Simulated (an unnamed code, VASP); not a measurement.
# Cross-check of Cu32H (interstitial H in fcc Cu, hop from an octahedral to the next tetrahedral site) between VASP and the unnamed code, part 2 of 2

Wanted: the spread between two codes on one cell, functional and k mesh. The unnamed-code run is a path of several images between two structures; VASP solves one of them, and the two are compared there.

VASP 6.6.1 and the unnamed code.

So far. Step 3 (VASP: single point, PBE, pair 1): The run ends at a pressure of 1.46 GPa, with forces up to 0.021 eV/Å.

## 6. VASP: single point, PBE, pair 2

Level of this step: PBE; plane waves and PAW (Cu, H) (VASP).

The same cell, functional, mesh and smearing now go to VASP, with its own data sets.

INCAR reads:

```
SYSTEM = Cu32H
PREC = Accurate
ENCUT = 520
EDIFF = 1E-06
NELM = 120
ISMEAR = 1
SIGMA = 0.1
LREAL = Auto
ALGO = Normal
GGA = PE
NBANDS = 204
LASPH = .TRUE.
LORBIT = 11
LWAVE = .FALSE.
LCHARG = .FALSE.
ISIF = 2
GGA_COMPAT = .FALSE.
KPAR = 4
```

POSCAR reads:

```
Cu32H
1.0
    7.2616590195      0.0000000000      0.0000000000
    0.0000000000      7.2616590195      0.0000000000
    0.0000000000      0.0000000000      7.2616590195
Cu H
32 1
Direct
    0.9992885923      0.0014241925      0.0012594918
    0.9997314663      0.2502861943      0.2504321664
    0.2487293875      0.0013580919      0.2506242713
    0.2486444207      0.2508145859      0.0012778072
    0.0009453763      0.9990449841      0.5007665590
    0.0008624751      0.2492160531      0.7512171785
    0.2492946853      0.0007567141      0.7516983358
    0.2509830047      0.2492437328      0.5007425976
    0.0006550845      0.5007051406      0.9991198981
    0.0009285757      0.7515328089      0.2490364798
    0.2509976019      0.5007789529      0.2490206432
    0.2493547267      0.7516099262      0.0006743638
    0.0114484858      0.5032687421      0.5025967193
    0.0006140470      0.7517641610      0.7518145627
    0.2510690732      0.5007631163      0.7521220682
    0.2511906708      0.7520996215      0.5007613261
    0.4984198501      0.0007147127      0.0006914398
    0.4985882689      0.2491656514      0.2490473589
    0.7492589483      0.9990288721      0.2489396700
    0.7493575484      0.2494552547      0.9991340822
    0.4977991930      0.9988498496      0.5007777135
    0.4982438573      0.2494498840      0.7518469244
    0.7492764374      0.9989520301      0.7522628073
    0.7468188723      0.2382483115      0.5027194186
    0.4983016953      0.5007246953      0.9989478988
    0.4983227649      0.7517137593      0.2493763471
    0.7472620217      0.5029763846      0.2394382600
    0.7493305573      0.7517410258      0.9989130583
    0.4966593709      0.5003338755      0.5002541417
    0.4995022474      0.7505137580      0.7506421033
    0.7498422861      0.5002237079      0.7526459154
    0.7497073307      0.7536608350      0.5002910479
    0.7876540312      0.4619817580      0.4633088652
```

KPOINTS reads:

```
Automatic mesh
0
Gamma
4 4 4
0 0 0
```

The projector-augmented-wave data sets are Cu and H (PBE family, release 64).

Run with:

```bash
mpirun -np 4 vasp_std
```

Log:

```text
[... set-up lines as in an earlier step ...]
 entering main loop
       N       E                     dE             d eps       ncg     rms          rms(c)
DAV:   1     0.407834074952E+04    0.40783E+04   -0.13974E+05 14696   0.309E+03
DAV:   2     0.673736792115E+03   -0.34046E+04   -0.33131E+04 14688   0.699E+02
DAV:   3    -0.824297519865E+02   -0.75617E+03   -0.71576E+03 14688   0.319E+02
DAV:   4    -0.149356836069E+03   -0.66927E+02   -0.62416E+02 15880   0.125E+02
[...]
DAV:  19    -0.122087560574E+03   -0.33364E-05   -0.10013E-05 14484   0.357E-02    0.988E-03
DAV:  20    -0.122087555887E+03    0.46863E-05   -0.44227E-06 12656   0.220E-02    0.273E-03
DAV:  21    -0.122087555383E+03    0.50409E-06   -0.14219E-06  7720   0.112E-02
   1 F= -.12208756E+03 E0= -.12208730E+03  d E =-.751677E-03
```

OUTCAR, selected parts (step 6):

```text
  Total        4.4081576      4.4167349      4.3822243      0.2655633     -0.2507110      0.2437479
  in kB       18.4442133     18.4801020     18.3357057      1.1111460     -1.0490021      1.0198677
  external PRESSURE =      18.4200070 kB  Pullay stress =       0.0000000 kB

 POSITION                                       TOTAL-FORCE (eV/Angst)
 -----------------------------------------------------------------------------------
      7.25649      0.01034      0.00915         0.008681     -0.011172     -0.009445
      7.25971      1.81749      1.81855         0.017749     -0.017404     -0.019795
      1.80619      0.00986      1.81995         0.010354     -0.010626     -0.007507
      1.80557      1.82133      0.00928         0.011193     -0.009325     -0.009638
      0.00687      7.25472      3.63640         0.006807     -0.001885     -0.010803
      0.00626      1.80972      5.45508         0.007441     -0.008067     -0.009635
      1.81029      0.00549      5.45858         0.007057     -0.007174     -0.006773
      1.82255      1.80992      3.63622         0.001859     -0.007797     -0.010928
      0.00476      3.63595      7.25527         0.010824     -0.009027     -0.003769
      0.00674      5.45738      1.80842         0.008371     -0.010769     -0.007325
      1.82266      3.63649      1.80830         0.002448     -0.010029     -0.006890
      1.81073      5.45793      0.00490         0.005984     -0.006135     -0.006203
      0.08314      3.65457      3.64969        -0.003175     -0.041157     -0.025261
      0.00446      5.45906      5.45942         0.006320     -0.011460     -0.013140
[...]
-----------------------------------------------------------------------------------
    total drift:                               -0.003558      0.003321      0.002243

  FREE ENERGIE OF THE ION-ELECTRON SYSTEM (eV)
  ---------------------------------------------------
  free  energy   TOTEN  =      -122.0875553834 eV

  energy  without entropy=     -122.0868037060  energy(sigma->0) =     -122.08730482

[... 1 part as in an earlier step ...]

[... 1 further part left out ...]
[key lines of the parts left out:]
E-fermi :   7.4820
```

The run ends at a pressure of 1.84 GPa, with forces up to 0.51 eV/Å.

## 7. Side by side

What differs besides the data sets and the points named for the pairs above, as far as they apply: the data sets hold 609 valence electrons in the unnamed code (on its default PAW (the set named soft_2) files) and 353 in VASP. Total energies have different zeros and are not compared.

Forces on 7 of the 33 atoms, those with the largest forces and the largest differences (eV/Å; atoms numbered as in POSCAR):

| atom | unnamed code x, y, z | VASP x, y, z |
| --- | --- | --- |
| Cu2 | 0.019, -0.019, -0.021 | 0.018, -0.017, -0.020 |
| Cu13 | -0.019, -0.045, -0.029 | -0.003, -0.041, -0.025 |
| Cu14 | 0.006, -0.011, -0.013 | 0.006, -0.011, -0.013 |
| Cu22 | 0.012, -0.006, -0.014 | 0.012, -0.006, -0.014 |
| Cu24 | 0.044, 0.025, -0.032 | 0.040, 0.009, -0.028 |
| Cu27 | 0.033, -0.038, 0.005 | 0.029, -0.034, -0.011 |
| H33 | -0.286, 0.288, 0.284 | -0.296, 0.298, 0.294 |

The forces differ by 3.5 meV/Å r.m.s., which is 6.6 % of the r.m.s. force of 0.053 eV/Å (both taken over all components).

## 8. Summary of results

```
r.m.s. force difference (single point, PBE, pair 1) : 1.5 meV/Å
r.m.s. force difference (single point, PBE, pair 2) : 3.5 meV/Å
```

**Reading.** The r.m.s. force difference is 3.5 meV/Å (single point, PBE, pair 2), within the 12 meV/Å picked in this series as the mark of a large difference. The data sets hold unlike numbers of valence electrons (609 in the unnamed code and 353 in VASP), so part of the differences may come from the potentials. Such differences can come from data sets, numerical settings and the points named under the comparisons, not from the functional's error against experiment.

[Lines on the potential files, build, host, timing and source positions are cut from VASP's logs without a mark.]

[Logs are printed without paths, hosts, clocks, repeated set-up lines and the standing remarks that a program may print on its own settings, such as how far it seeks lower states.]

[Hosts, paths, dates, database ids (printed as entryN), source tags and the programs' standing remarks are cut or masked in the printed files.]

[VASP runs that did not converge can be left out without a line of their own.]
